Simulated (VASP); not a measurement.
# K2Ni3S4 (Fddd) in VASP: single point with LDA

Aim: the single point of K2Ni3S4 with LDA.

Everything below comes from runs of VASP 6.6.1. Logs are shortened: lines on timing, memory, paths and dates and some standing lists are left out, and cuts for length are marked.

### 1 The cell of the first run

It takes space group Fddd (No. 70, orthorhombic). Conventional cell: a = 5.605 Å, b = 9.798 Å, c = 24.902 Å, α = 90.00°, β = 90.00°, γ = 90.00°. K (site symmetry 2) has 8 S at 3.26 to 3.31 Å and 7 Ni at 3.41 to 4.30 Å and 3 K at 3.66 to 3.89 Å within 4.3 Å. Within 2.9 Å of Ni (site symmetry 2) lie 4 S at 2.16 Å and 4 Ni at 2.80 to 2.82 Å. Within 2.9 Å of Ni (site symmetry 222) lie 4 S at 2.16 Å and 4 Ni at 2.82 Å. S (site symmetry 1) has 3 Ni at 2.16 Å and 1 S at 2.85 Å within 2.9 Å.

### 2 Single point, LDA

INCAR

```
PREC = Accurate ; ENCUT = 520
EDIFF = 1E-6 ; ISMEAR = -1
SIGMA = 0.01 ; LREAL = Auto
LASPH = T ; NELM = 100
ALGO = Normal ; ISIF = 2
LWAVE = F ; LCHARG = F
NBANDS = 87 ; KPAR = 4
```

KPOINTS

```
regular mesh
0
Gamma
  6 6 6
```

POSCAR

```
K2Ni3S4
1.0
    0.0000000000      4.8988089395     12.4509140865
    2.8023837293      0.0000000000     12.4509140865
    2.8023837293      4.8988089395      0.0000000000
K Ni S
4 6 8
Direct
    0.5781885316      0.5781885316      0.4218114684
    0.4218114684      0.4218114684      0.5781885316
    0.6718114684      0.6718114684      0.8281885316
    0.8281885316      0.8281885316      0.6718114684
    0.4991545787      0.4991545787      0.0008454213
    0.0008454213      0.0008454213      0.4991545787
    0.7508454213      0.7508454213      0.2491545787
    0.2491545787      0.2491545787      0.7508454213
    0.0000000000      0.0000000000      0.0000000000
    0.2500000000      0.2500000000      0.2500000000
    0.8863960194      0.2280621843      0.7811774546
    0.1043643417      0.7811774546      0.2280621843
    0.7811774546      0.1043643417      0.8863960194
    0.2280621843      0.8863960194      0.1043643417
    0.3636039806      0.0219378157      0.4688225454
    0.1456356583      0.4688225454      0.0219378157
    0.0219378157      0.3636039806      0.1456356583
    0.4688225454      0.1456356583      0.3636039806
```

Potentials or basis: VASP PAW LDA potentials, release 64 (K_sv, Ni, S).

The run is started by

```bash
$ cat potpaw_LDA.64/K_sv/POTCAR potpaw_LDA.64/Ni/POTCAR potpaw_LDA.64/S/POTCAR > POTCAR
$ mpirun -np 4 vasp_std > vasp.out
```

OUTCAR:

```text
PREC = Accurate
   ENCUT = 520
   EDIFF = 1E-6
   ISMEAR = -1
   LREAL = Auto
   LASPH = T
   NELM = 100
   ISIF = 2

 ion  position               nearest neighbor table
   1  0.578  0.578  0.422-  14 3.26  11 3.26  17 3.27  15 3.27   9 3.41   9 3.41   6 3.42   6 3.42
                             5 3.44   5 3.44   3 3.66   3 3.66
   2  0.422  0.422  0.578-  12 3.26  13 3.26  16 3.27  18 3.27   9 3.41   9 3.41   5 3.42   5 3.42
                             6 3.44   6 3.44   4 3.66   4 3.66
   3  0.672  0.672  0.828-  15 3.26  17 3.26  14 3.27  11 3.27  10 3.41  10 3.41   8 3.42   8 3.42
                             7 3.44   7 3.44   1 3.66   1 3.66
   4  0.828  0.828  0.672-  18 3.26  16 3.26  12 3.27  13 3.27  10 3.41  10 3.41   7 3.42   7 3.42
                             8 3.44   8 3.44   2 3.66   2 3.66
   5  0.499  0.499  0.001-  11 2.16  14 2.16  13 2.16  12 2.16   6 2.80   6 2.80   9 2.82   9 2.82
                             2 3.42   2 3.42   1 3.44   1 3.44
   6  0.001  0.001  0.499-  12 2.16  13 2.16  11 2.16  14 2.16   5 2.80   5 2.80   9 2.82   9 2.82
                             1 3.42   1 3.42   2 3.44   2 3.44
   7  0.751  0.751  0.249-  15 2.16  17 2.16  16 2.16  18 2.16   8 2.80   8 2.80  10 2.82  10 2.82
                             4 3.42   4 3.42   3 3.44   3 3.44
   8  0.249  0.249  0.751-  16 2.16  18 2.16  17 2.16  15 2.16   7 2.80   7 2.80  10 2.82  10 2.82
                             3 3.42   3 3.42   4 3.44   4 3.44
   9  0.000  0.000  0.000-  13 2.16  12 2.16  11 2.16  14 2.16   6 2.82   6 2.82   5 2.82   5 2.82
                             2 3.41   1 3.41   2 3.41   1 3.41
  10  0.250  0.250  0.250-  18 2.16  16 2.16  15 2.16  17 2.16   7 2.82   7 2.82   8 2.82   8 2.82
                             4 3.41   4 3.41   3 3.41   3 3.41
  11  0.886  0.228  0.781-   5 2.16   6 2.16   9 2.16   1 3.26   3 3.27
  12  0.104  0.781  0.228-   6 2.16   5 2.16   9 2.16   2 3.26   4 3.27
  13  0.781  0.104  0.886-   6 2.16   5 2.16   9 2.16   2 3.26   4 3.27
  14  0.228  0.886  0.104-   5 2.16   6 2.16   9 2.16   1 3.26   3 3.27
  15  0.364  0.022  0.469-   7 2.16   8 2.16  10 2.16   3 3.26   1 3.27
  16  0.146  0.469  0.022-   8 2.16   7 2.16  10 2.16   4 3.26   2 3.27
  17  0.022  0.364  0.146-   7 2.16   8 2.16  10 2.16   3 3.26   1 3.27
  18  0.469  0.146  0.364-   8 2.16   7 2.16  10 2.16   4 3.26   2 3.27

  LATTYP: Found a face centered orthorhombic cell.
 ALAT       =     5.6047674586
 B/A-ratio  =     1.7480864195
 C/A-ratio  =     4.4429725866

  Lattice vectors:

 A1 = (   0.0000000000,   4.8988089395,  12.4509140865)
 A2 = (   2.8023837293,   0.0000000000,  12.4509140865)
 A3 = (   2.8023837293,   4.8988089395,   0.0000000000)

Analysis of symmetry for initial positions (statically):
=====================================================================
 Subroutine PRICEL returns:
 Original cell was already a primitive cell.

 Routine SETGRP: Setting up the symmetry group for a
 face centered orthorhombic supercell.

 Subroutine GETGRP returns: Found  8 space group operations
 (whereof  4 operations were pure point group operations)
 out of a pool of  8 trial point group operations.

The static configuration has the point symmetry D_2 .
 The point group associated with its full space group is D_2h.

Analysis of symmetry for dynamics (positions and initial velocities):
=====================================================================
 Subroutine PRICEL returns:
 Original cell was already a primitive cell.

 Routine SETGRP: Setting up the symmetry group for a
 face centered orthorhombic supercell.

 Subroutine GETGRP returns: Found  8 space group operations
 (whereof  4 operations were pure point group operations)
 out of a pool of  8 trial point group operations.

The dynamic configuration has the point symmetry D_2 .
 The point group associated with its full space group is D_2h.

 Subroutine INISYM returns: Found  8 space group operations
 (whereof  4 operations are pure point group operations),
 and found     1 'primitive' translations

----------------------------------------------------------------------------------------

                                     Primitive cell

  volume of cell :     341.8608

  direct lattice vectors                    reciprocal lattice vectors
     0.000000000  4.898808940 12.450914086    -0.178419534  0.102065626  0.040157694
     2.802383729  0.000000000 12.450914086     0.178419534 -0.102065626  0.040157694
[... 49 lines left out ...]

Automatic generation of k-mesh.
 Grid dimensions read from file:
 generate k-points for:    6    6    6

 Generating k-lattice:

  Cartesian coordinates                     Fractional coordinates (reciprocal lattice)
    -0.029736589  0.017010938  0.006692949     0.166666667  0.000000000  0.000000000
     0.029736589 -0.017010938  0.006692949    -0.000000000  0.166666667 -0.000000000
     0.029736589  0.017010938 -0.006692949     0.000000000  0.000000000  0.166666667

  Length of vectors
     0.034906050  0.034906050  0.034906050

  Shift w.r.t. Gamma in fractional coordinates (k-lattice)
     0.000000000  0.000000000  0.000000000

 Subroutine IBZKPT returns following result:
 ===========================================

 Found     46 irreducible k-points:

 Following reciprocal coordinates:
            Coordinates               Weight
  0.000000  0.000000  0.000000      1.000000
  0.166667 -0.000000  0.000000      8.000000
  0.333333  0.000000  0.000000      8.000000
  0.500000 -0.000000  0.000000      4.000000
  0.166667  0.166667  0.000000      2.000000
  0.333333  0.166667  0.000000      8.000000
[... 16 lines left out ...]
 -0.166667  0.166667  0.166667      8.000000
  0.500000  0.333333  0.166667      4.000000
 [... further k-points ...]
   k-points           NKPTS =     46   k-points in BZ     NKDIM =     46   number of bands    NBANDS=     87
   number of dos      NEDOS =    301   number of ions     NIONS =     18
   total plane-waves  NPLWV = 403200
   dimension x,y,z NGX =   100 NGY =   96 NGZ =   42
   dimension x,y,z NGXF=   200 NGYF=  192 NGZF=   84
   ions per type =               4   6   8
   NGX,Y,Z   is equivalent  to a cutoff of  12.42, 12.51, 12.37 a.u.
   NGXF,Y,Z  is equivalent  to a cutoff of  24.85, 25.01, 24.74 a.u.
 SYSTEM =  unknown system
   PREC   = accura    normal or accurate (medium, high low for compatibility)
   ISTART =      0    job   : 0-new  1-cont  2-samecut
   ICHARG =      2    charge: 1-file 2-atom 10-const
   ISPIN  =      1    spin polarized calculation?
   LNONCOLLINEAR =      F non collinear calculations
   LSORBIT =      F    spin-orbit coupling
   LASPH  =      T    aspherical Exc in radial PAW
   ENCUT  =  520.0 eV  38.22 Ry    6.18 a.u.  24.88 23.73 10.49*2*pi/ulx,y,z
   NELM   =    100;   NELMIN=  2; NELMDL= -5     # of ELM steps
   EDIFF  = 0.1E-05   stopping-criterion for ELM
   LREAL  =      T    real-space projection
   EDIFFG = 0.1E-04   stopping-criterion for IOM
   NSW    =      0    number of steps for IOM
   IBRION =     -1    ionic relax: 0-MD 1-quasi-New 2-CG
   NFREE  =      0    steps in history (QN), initial steepest desc. (CG)
   ISIF   =      2    stress and relaxation
   ISYM   =      2    0-nonsym 1-usesym 2-fastsym
   POTIM  = 0.5000    time-step for ionic-motion
   TEBEG  =    0.0;   TEEND  =   0.0 temperature during run
   PSTRESS=    0.0 pullay stress
   NELECT =     144.0000    total number of electrons
   NUPDOWN=      -1.0000    fix difference up-down
   EMIN   =  10.00;   EMAX   =-10.00  energy-range for DOS
   EFERMI =   0.00;   METHOD = LEGACY
   ISMEAR =    -1;   SIGMA  =   0.01  broadening in eV -4-tet -1-fermi 0-gaus
   EFERMI_NEDOS =   21; number of points for ismear=-14 and -15
   IALGO  =     38    algorithm
   IMIX   =      4    mixing-type and parameters
     AMIX     =   0.40;   BMIX     =  1.00
     AMIX_MAG =   1.60;   BMIX_MAG =  1.00
  volume/ion in A,a.u.               =      18.99       128.17
  Fermi-wavevector in a.u.,A,eV,Ry     =   1.227192  2.319057 20.490380  1.506000
  Thomas-Fermi vector in A             =   2.362165
   LORBIT       =      0    0 simple, 1 ext, 2 COOP (PROOUT), +10 PAW based schemes
   GGA     = CA    functional components
   LHFCALC =     F    Hartree Fock is set to
   AEXX    =    0.0000 exact exchange contribution
   IVDW    =     0    specifies the selected vdW correction
   LEPSILON=     F    determine dielectric tensor
   LRPA    =     F    only Hartree local field effects (RPA)
 non-spin polarized calculation
  energy-cutoff  :      520.00
  volume of cell :      341.86
 maximum number of plane-waves:      9264
   NGX = 49   NGY = 47   NGZ = 21

 number of electron     144.0000023 magnetization

 Free energy of the ion-electron system (eV)
  ---------------------------------------------------
  ext. energy  EPLUGINS =         0.00000000
  ---------------------------------------------------
  free energy    TOTEN  =       -95.83833815 eV

  energy without entropy =      -95.83833815  energy(sigma->0) =      -95.83833815

 E-fermi :   4.6527     XC(G=0): -10.1360

 val. band max:        4.3288185579   @ k =   0.0000   0.3333   0.3333
 cond. band min:       4.9762340761   @ k =   0.3333  -0.1667   0.1667
 fundamental gap:      0.6474155182
 Fermi energy:         4.6526583612

 k-point     1 :       0.0000    0.0000    0.0000
  band No.  band energies     occupation
      1     -25.5654      2.00000
      2     -25.5569      2.00000
      3     -25.5297      2.00000
      4     -25.5211      2.00000
      5     -10.4355      2.00000
      6     -10.4059      2.00000
[... 2077 lines left out ...]
     83       8.2025      0.00000
     84       8.5275      0.00000

 [... further k-points ...]

 [bands above 84 left out]

------------------------ aborting loop because EDIFF is reached ----------------------------------------

  FORCE on cell =-STRESS in cart. coord.  units (eV):
  Direction    XX          YY          ZZ          XY          YZ          ZX
  --------------------------------------------------------------------------------------
  -------------------------------------------------------------------------------------
  Total        0.1373324      0.0176177     -0.0292675      0.0000000      0.0000000      0.0000000
  in kB        0.6436271      0.0825680     -0.1371660      0.0000000      0.0000000      0.0000000
  external PRESSURE =       0.1963430 kB  Pullay stress =       0.0000000 kB

 VOLUME and BASIS-vectors are now :
 -----------------------------------------------------------------------------
  energy-cutoff  :      520.00
  volume of cell :      341.86
      direct lattice vectors                 reciprocal lattice vectors
     0.000000000  4.898808940 12.450914086    -0.178419534  0.102065626  0.040157694
     2.802383729  0.000000000 12.450914086     0.178419534 -0.102065626  0.040157694
     2.802383729  4.898808940  0.000000000     0.178419534  0.102065626 -0.040157694

 POSITION                                       TOTAL-FORCE (eV/Angst)
 -----------------------------------------------------------------------------------
      2.80238      4.89881     14.39795        -0.000000      0.000000     -0.001312
      2.80238      4.89881     10.50388        -0.000000      0.000000      0.001312
      4.20358      7.34821     16.72933        -0.000000      0.000000      0.001312
      4.20358      7.34821     20.62341        -0.000000      0.000000     -0.001312
      1.40119      2.44940     12.42986        -0.000000      0.000000     -0.005442
      1.40119      2.44940      0.02105        -0.000000      0.000000      0.005442
[... 10 lines left out ...]
      1.42708      0.82091      4.80035        -0.001923     -0.002817     -0.004097
      1.42708      4.07790      7.65057        -0.001923      0.002817      0.004097
 -----------------------------------------------------------------------------------
    total drift:                               -0.000000     -0.000000     -0.000000

  FREE ENERGIE OF THE ION-ELECTRON SYSTEM (eV)
  ---------------------------------------------------
  free  energy   TOTEN  =       -95.8383381537 eV

  energy  without entropy=      -95.8383381537  energy(sigma->0) =      -95.83833815
```

Run time: 26 min. Hardware: 4 MPI ranks of Intel Xeon Platinum 8375C at 2.90GHz (Ice Lake), shared host; peak memory 1.1 GiB.

Results:

- Free energy: -95.8383 eV
- Pressure: 0.0 GPa
- Largest force: 0.005 eV/Å
- Band gap on the k mesh: 0.65 eV (least direct gap 0.77 eV)

Forces in eV/Å, atoms in the order of the input:
```
K    0.000  0.000 -0.001
K    0.000  0.000  0.001
K    0.000  0.000  0.001
K    0.000  0.000 -0.001
Ni   0.000  0.000 -0.005
Ni   0.000  0.000  0.005
Ni   0.000  0.000  0.005
Ni   0.000  0.000 -0.005
Ni   0.000  0.000  0.000
Ni   0.000  0.000  0.000
S   -0.002 -0.003  0.004
S   -0.002  0.003 -0.004
S    0.002 -0.003 -0.004
S    0.002  0.003  0.004
S    0.002  0.003 -0.004
S    0.002 -0.003  0.004
S   -0.002 -0.003 -0.004
S   -0.002  0.003  0.004
```

Caveat: semilocal functionals underestimate gaps, and a narrow one can read as zero. A k mesh can miss the band edges.
